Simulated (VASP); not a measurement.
# LuSb (Fm-3m) in VASP: single point with BLYP+D3(BJ)

Aim: the single point of LuSb with BLYP+D3(BJ).

All numbers are computed with VASP 6.6.1; they aren't measurements. Logs are shortened: lines on timing, memory, paths and dates and some standing lists are left out, and cuts for length are marked.

## 1. The cell of the first run

Symmetry: Fm-3m, No. 225, cubic system. The conventional cell has a = 6.000 Å, b = 6.000 Å, c = 6.000 Å, α = 90.00°, β = 90.00°, γ = 90.00°. Within 4.0 Å of Lu (site symmetry m-3m) lie 6 Sb at 3.00 Å. Within 4.0 Å of Sb (site symmetry m-3m) lie 6 Lu at 3.00 Å.

## 2. Single point, BLYP+D3(BJ)

Input file INCAR:

```
SYSTEM = LuSb
AGGAC = 1.0
AGGAX = 1.0
ALDAC = 0.0
ALDAX = 1.0
ALGO = Normal
EDIFF = 1E-6
ENCUT = 600
GGA = B5
GGA_COMPAT = .False.
ISIF = 2
ISMEAR = -1
IVDW = 12
LASPH = .True.
LCHARG = .False.
LREAL = .False.
LWAVE = .False.
NBANDS = 22
NELM = 120
PREC = Accurate
SIGMA = 0.1
VDW_A1 = 0.4298
VDW_A2 = 4.2359
VDW_S6 = 1.0
VDW_S8 = 2.6996
```

Input file KPOINTS:

```
k-points
0
Gamma
  7 7 7
  0 0 0
```

Input file POSCAR:

```
LuSb
1.0
    0.0000000000      3.0000703858      3.0000703858
    3.0000703858      0.0000000000      3.0000703858
    3.0000703858      3.0000703858      0.0000000000
Lu Sb
1 1
Direct
    0.0000000000      0.0000000000      0.0000000000
    0.5000000000      0.5000000000      0.5000000000
```

Potentials or basis: VASP PAW PBE potentials, release 64 (Lu, Sb).

Command:

```sh
$ cat potpaw_PBE.64/Lu/POTCAR potpaw_PBE.64/Sb/POTCAR > POTCAR
$ mpirun -np 1 vasp_std > vasp.out
```

OUTCAR:

```text
SYSTEM = LuSb
   EDIFF = 1E-6
   ENCUT = 600
   GGA = B5
   ISIF = 2
   ISMEAR = -1
   IVDW = 12
   LASPH = .True.
   LREAL = .False.
   NELM = 120
   PREC = Accurate
 IVDW          = 12

 ion  position               nearest neighbor table
   1  0.000  0.000  0.000-   2 3.00   2 3.00   2 3.00   2 3.00   2 3.00   2 3.00
   2  0.500  0.500  0.500-   1 3.00   1 3.00   1 3.00   1 3.00   1 3.00   1 3.00

  LATTYP: Found a face centered cubic cell.
 ALAT       =     6.0001407716

  Lattice vectors:

 A1 = (   0.0000000000,   3.0000703858,   3.0000703858)
 A2 = (   3.0000703858,   0.0000000000,   3.0000703858)
 A3 = (   3.0000703858,   3.0000703858,   0.0000000000)

Analysis of symmetry for initial positions (statically):
=====================================================================
 Subroutine PRICEL returns:
 Original cell was already a primitive cell.

 Routine SETGRP: Setting up the symmetry group for a
 face centered cubic supercell.

 Subroutine GETGRP returns: Found 48 space group operations
 (whereof 48 operations were pure point group operations)
 out of a pool of 48 trial point group operations.

The static configuration has the point symmetry O_h .

Analysis of symmetry for dynamics (positions and initial velocities):
=====================================================================
 Subroutine PRICEL returns:
 Original cell was already a primitive cell.

 Routine SETGRP: Setting up the symmetry group for a
 face centered cubic supercell.

 Subroutine GETGRP returns: Found 48 space group operations
 (whereof 48 operations were pure point group operations)
 out of a pool of 48 trial point group operations.

The dynamic configuration has the point symmetry O_h .

 Subroutine INISYM returns: Found 48 space group operations
 (whereof 48 operations are pure point group operations),
 and found     1 'primitive' translations

----------------------------------------------------------------------------------------

                                     Primitive cell

  volume of cell :      54.0038

  direct lattice vectors                    reciprocal lattice vectors
     0.000000000  3.000070386  3.000070386    -0.166662756  0.166662756  0.166662756
     3.000070386  0.000000000  3.000070386     0.166662756 -0.166662756  0.166662756
     3.000070386  3.000070386  0.000000000     0.166662756  0.166662756 -0.166662756

  length of vectors
     4.242740228  4.242740228  4.242740228     0.288668362  0.288668362  0.288668362

  position of ions in fractional coordinates (direct lattice)
     0.000000000  0.000000000  0.000000000
     0.500000000  0.500000000  0.500000000

  ion indices of the primitive-cell ions
   primitive index   ion index
                 1           1
                 2           2

----------------------------------------------------------------------------------------

 KPOINTS: k-points

Automatic generation of k-mesh.
 Grid dimensions read from file:
 generate k-points for:    7    7    7

 Generating k-lattice:

  Cartesian coordinates                     Fractional coordinates (reciprocal lattice)
    -0.023808965  0.023808965  0.023808965     0.142857143  0.000000000  0.000000000
     0.023808965 -0.023808965  0.023808965     0.000000000  0.142857143  0.000000000
     0.023808965  0.023808965 -0.023808965     0.000000000  0.000000000  0.142857143

  Length of vectors
     0.041238337  0.041238337  0.041238337

  Shift w.r.t. Gamma in fractional coordinates (k-lattice)
     0.000000000  0.000000000  0.000000000

 Subroutine IBZKPT returns following result:
 ===========================================

 Found     20 irreducible k-points:

 Following reciprocal coordinates:
            Coordinates               Weight
  0.000000  0.000000  0.000000      1.000000
  0.142857  0.000000  0.000000      8.000000
  0.285714  0.000000  0.000000      8.000000
  0.428571  0.000000  0.000000      8.000000
  0.142857  0.142857  0.000000      6.000000
  0.285714  0.142857  0.000000     24.000000
[... 12 lines left out ...]
 -0.428571  0.428571  0.142857     24.000000
 -0.285714  0.428571  0.142857     24.000000
   k-points           NKPTS =     20   k-points in BZ     NKDIM =     20   number of bands    NBANDS=     22
   number of dos      NEDOS =    301   number of ions     NIONS =      2
   total plane-waves  NPLWV =  46656
   dimension x,y,z NGX =    36 NGY =   36 NGZ =   36
   dimension x,y,z NGXF=    72 NGYF=   72 NGZF=   72
   ions per type =               1   1
   NGX,Y,Z   is equivalent  to a cutoff of  14.11, 14.11, 14.11 a.u.
   NGXF,Y,Z  is equivalent  to a cutoff of  28.21, 28.21, 28.21 a.u.
 SYSTEM =  LuSb
   PREC   = accura    normal or accurate (medium, high low for compatibility)
   ISTART =      0    job   : 0-new  1-cont  2-samecut
   ICHARG =      2    charge: 1-file 2-atom 10-const
   ISPIN  =      1    spin polarized calculation?
   LNONCOLLINEAR =      F non collinear calculations
   LSORBIT =      F    spin-orbit coupling
   LASPH  =      T    aspherical Exc in radial PAW
   ENCUT  =  600.0 eV  44.10 Ry    6.64 a.u.   8.47  8.47  8.47*2*pi/ulx,y,z
   NELM   =    120;   NELMIN=  2; NELMDL= -5     # of ELM steps
   EDIFF  = 0.1E-05   stopping-criterion for ELM
   LREAL  =      F    real-space projection
   EDIFFG = 0.1E-04   stopping-criterion for IOM
   NSW    =      0    number of steps for IOM
   IBRION =     -1    ionic relax: 0-MD 1-quasi-New 2-CG
   NFREE  =      0    steps in history (QN), initial steepest desc. (CG)
   ISIF   =      2    stress and relaxation
   ISYM   =      2    0-nonsym 1-usesym 2-fastsym
   POTIM  = 0.5000    time-step for ionic-motion
   TEBEG  =    0.0;   TEEND  =   0.0 temperature during run
   PSTRESS=    0.0 pullay stress
   NELECT =      30.0000    total number of electrons
   NUPDOWN=      -1.0000    fix difference up-down
   EMIN   =  10.00;   EMAX   =-10.00  energy-range for DOS
   EFERMI =   0.00;   METHOD = LEGACY
   ISMEAR =    -1;   SIGMA  =   0.10  broadening in eV -4-tet -1-fermi 0-gaus
   EFERMI_NEDOS =   21; number of points for ismear=-14 and -15
   IALGO  =     38    algorithm
   IMIX   =      4    mixing-type and parameters
     AMIX     =   0.40;   BMIX     =  1.00
     AMIX_MAG =   1.60;   BMIX_MAG =  1.00
  volume/ion in A,a.u.               =      27.00       182.22
  Fermi-wavevector in a.u.,A,eV,Ry     =   1.345779  2.543154 24.641806  1.811122
  Thomas-Fermi vector in A             =   2.473665
   LORBIT       =      0    0 simple, 1 ext, 2 COOP (PROOUT), +10 PAW based schemes
   GGA     = B5    functional components
   LHFCALC =     F    Hartree Fock is set to
   AEXX    =    0.0000 exact exchange contribution
   IVDW    =    12    specifies the selected vdW correction
   LEPSILON=     F    determine dielectric tensor
   LRPA    =     F    only Hartree local field effects (RPA)
 non-spin polarized calculation
  energy-cutoff  :      600.00
  volume of cell :       54.00
 maximum number of plane-waves:      1823
 NGX is ok and might be reduce to    36
   NGX = 17   NGY = 17   NGZ = 17

 number of electron      30.0000005 magnetization

 Free energy of the ion-electron system (eV)
  ---------------------------------------------------
  ext. energy  EPLUGINS =         0.00000000
  ---------------------------------------------------
  free energy    TOTEN  =        -8.85284322 eV

  energy without entropy =       -8.84205655  energy(sigma->0) =       -8.84744988

 E-fermi :   5.6978     XC(G=0):  -9.8734

 val. band max:        5.6120381580   @ k =   0.1429   0.1429   0.0000
 cond. band min:       5.7922766323   @ k =   0.2857   0.2857   0.0000
 fundamental gap:      0.1802384743
 Fermi energy:         5.6978347902

 k-point     1 :       0.0000    0.0000    0.0000
  band No.  band energies     occupation
      1     -50.6082      2.00000
      2     -21.4769      2.00000
      3     -21.4769      2.00000
      4     -21.4769      2.00000
      5      -4.7962      2.00000
      6       0.4064      2.00000
[... 14 lines left out ...]
     21       9.9045      0.00000
     22      12.9669      0.00000

 k-point     2 :       0.1429    0.0000    0.0000
  band No.  band energies     occupation
      1     -50.6080      2.00000
      2     -21.4906      2.00000
      3     -21.4774      2.00000
      4     -21.4774      2.00000
      5      -4.5514      2.00000
      6       0.4045      2.00000
[... 14 lines left out ...]
     21      11.2916      0.00000
     22      13.5761      0.00000

 k-point     3 :       0.2857    0.0000    0.0000
  band No.  band energies     occupation
      1     -50.6073      2.00000
      2     -21.5211      2.00000
      3     -21.4786      2.00000
      4     -21.4786      2.00000
      5      -3.8899      2.00000
      6       0.4043      2.00000
[... 14 lines left out ...]
     21      11.8535      0.00000
     22      14.3262      0.00000

 k-point     4 :       0.4286    0.0000    0.0000
  band No.  band energies     occupation
      1     -50.6068      2.00000
      2     -21.5453      2.00000
      3     -21.4796      2.00000
      4     -21.4796      2.00000
      5      -3.1407      2.00000
      6       0.4323      2.00000
[... 14 lines left out ...]
     21      12.0886      0.00000
     22      13.6157      0.00000

 k-point     5 :       0.1429    0.1429    0.0000
  band No.  band energies     occupation
      1     -50.6078      2.00000
      2     -21.4876      2.00000
      3     -21.4814      2.00000
      4     -21.4814      2.00000
      5      -4.4824      2.00000
      6       0.4113      2.00000
[... 14 lines left out ...]
     21      12.2216      0.00000
     22      13.8446      0.00000

 k-point     6 :       0.2857    0.1429    0.0000
  band No.  band energies     occupation
      1     -50.6073      2.00000
      2     -21.5107      2.00000
      3     -21.4849      2.00000
      4     -21.4823      2.00000
      5      -3.9974      2.00000
      6       0.4103      2.00000
[... 14 lines left out ...]
     21      12.5781      0.00000
     22      14.0795      0.00000

 k-point     7 :       0.4286    0.1429    0.0000
  band No.  band energies     occupation
      1     -50.6067      2.00000
      2     -21.5357      2.00000
      3     -21.4857      2.00000
      4     -21.4851      2.00000
      5      -3.3126      2.00000
      6       0.4197      2.00000
[... 224 lines left out ...]
      6       0.4186      2.00000
[... 14 lines left out ...]
     21      11.4904      0.00000
     22      15.9821      0.00000

 k-point    17 :       0.4286    0.2857    0.1429
  band No.  band energies     occupation
      1     -50.6068      2.00000
      2     -21.5220      2.00000
      3     -21.4976      2.00000
      4     -21.4838      2.00000
      5      -3.5368      2.00000
      6       0.4208      2.00000
[... 14 lines left out ...]
     21      11.8702      0.00000
     22      13.8915      0.00000

 k-point    18 :      -0.4286    0.2857    0.1429
  band No.  band energies     occupation
      1     -50.6064      2.00000
      2     -21.5325      2.00000
      3     -21.5035      2.00000
      4     -21.4879      2.00000
      5      -3.0910      2.00000
      6       0.4223      2.00000
[... 14 lines left out ...]
     21      12.0972      0.00000
     22      14.1094      0.00000

 k-point    19 :      -0.4286    0.4286    0.1429
  band No.  band energies     occupation
      1     -50.6062      2.00000
      2     -21.5296      2.00000
      3     -21.5068      2.00000
      4     -21.4982      2.00000
      5      -3.1682      2.00000
      6       0.4217      2.00000
[... 14 lines left out ...]
     21      11.6886      0.00000
     22      15.0855      0.00000

 k-point    20 :      -0.2857    0.4286    0.1429
  band No.  band energies     occupation
      1     -50.6061      2.00000
      2     -21.5214      2.00000
      3     -21.5191      2.00000
      4     -21.4958      2.00000
      5      -3.0321      2.00000
      6       0.4214      2.00000
[... 14 lines left out ...]
     21      12.9106      0.00000
     22      14.5440      0.00000

------------------------ aborting loop because EDIFF is reached ----------------------------------------

 Edisp (eV)   -2.19317

 E8    (eV) :    -1.7046

  FORCE on cell =-STRESS in cart. coord.  units (eV):
  Direction    XX          YY          ZZ          XY          YZ          ZX
  --------------------------------------------------------------------------------------
  -------------------------------------------------------------------------------------
  Total       0.17772     0.17772     0.17772    -0.00000    -0.00000     0.00000
  in kB       5.27258     5.27258     5.27258    -0.00000    -0.00000     0.00000
  external pressure =        5.27 kB  Pullay stress =        0.00 kB

 VOLUME and BASIS-vectors are now :
 -----------------------------------------------------------------------------
  energy-cutoff  :      600.00
  volume of cell :       54.00
      direct lattice vectors                 reciprocal lattice vectors
     0.000000000  3.000070386  3.000070386    -0.166662756  0.166662756  0.166662756
     3.000070386  0.000000000  3.000070386     0.166662756 -0.166662756  0.166662756
     3.000070386  3.000070386  0.000000000     0.166662756  0.166662756 -0.166662756

 POSITION                                       TOTAL-FORCE (eV/Angst)
 -----------------------------------------------------------------------------------
      0.00000      0.00000      0.00000         0.000000      0.000000     -0.000000
      3.00007      3.00007      3.00007        -0.000000     -0.000000      0.000000
 -----------------------------------------------------------------------------------
    total drift:                               -0.000000      0.000000      0.000000

  FREE ENERGIE OF THE ION-ELECTRON SYSTEM (eV)
  ---------------------------------------------------
  free  energy   TOTEN  =       -11.0460130700 eV

  energy  without entropy=      -11.0352264083  energy(sigma->0) =      -11.04061974
```

Run time: 46 s. Hardware: 1 thread of Intel Xeon 8481C, shared host; peak memory 0.24 GiB.

Results:

| Quantity | Value |
| --- | --- |
| Free energy | -11.0460 eV |
| Pressure | 0.5 GPa |
| Band gap on the k mesh | zero (bands 15 and 16 overlap by 1.27 eV) |
| Dispersion energy per atom | -1.097 eV |

Levels at points of the mesh, in eV from the Fermi level:
```csv
k point,band 12,band 13,band 14,band 15,band 16,band 17,band 18,band 19
"(0.00, 0.00, 0.00)",-5.24,0.92,0.92,0.92,1.23,1.23,1.23,1.93
```

Caveat: the dispersion term is far too large for a dense solid, which distorts pressure and volume; the PAW data sets were made with another functional, which shifts forces and pressure a little; spin-orbit coupling is left out, which moves the levels of the heavy elements.

The gap in the log of VASP goes by the Fermi energy; the results here count the filled bands.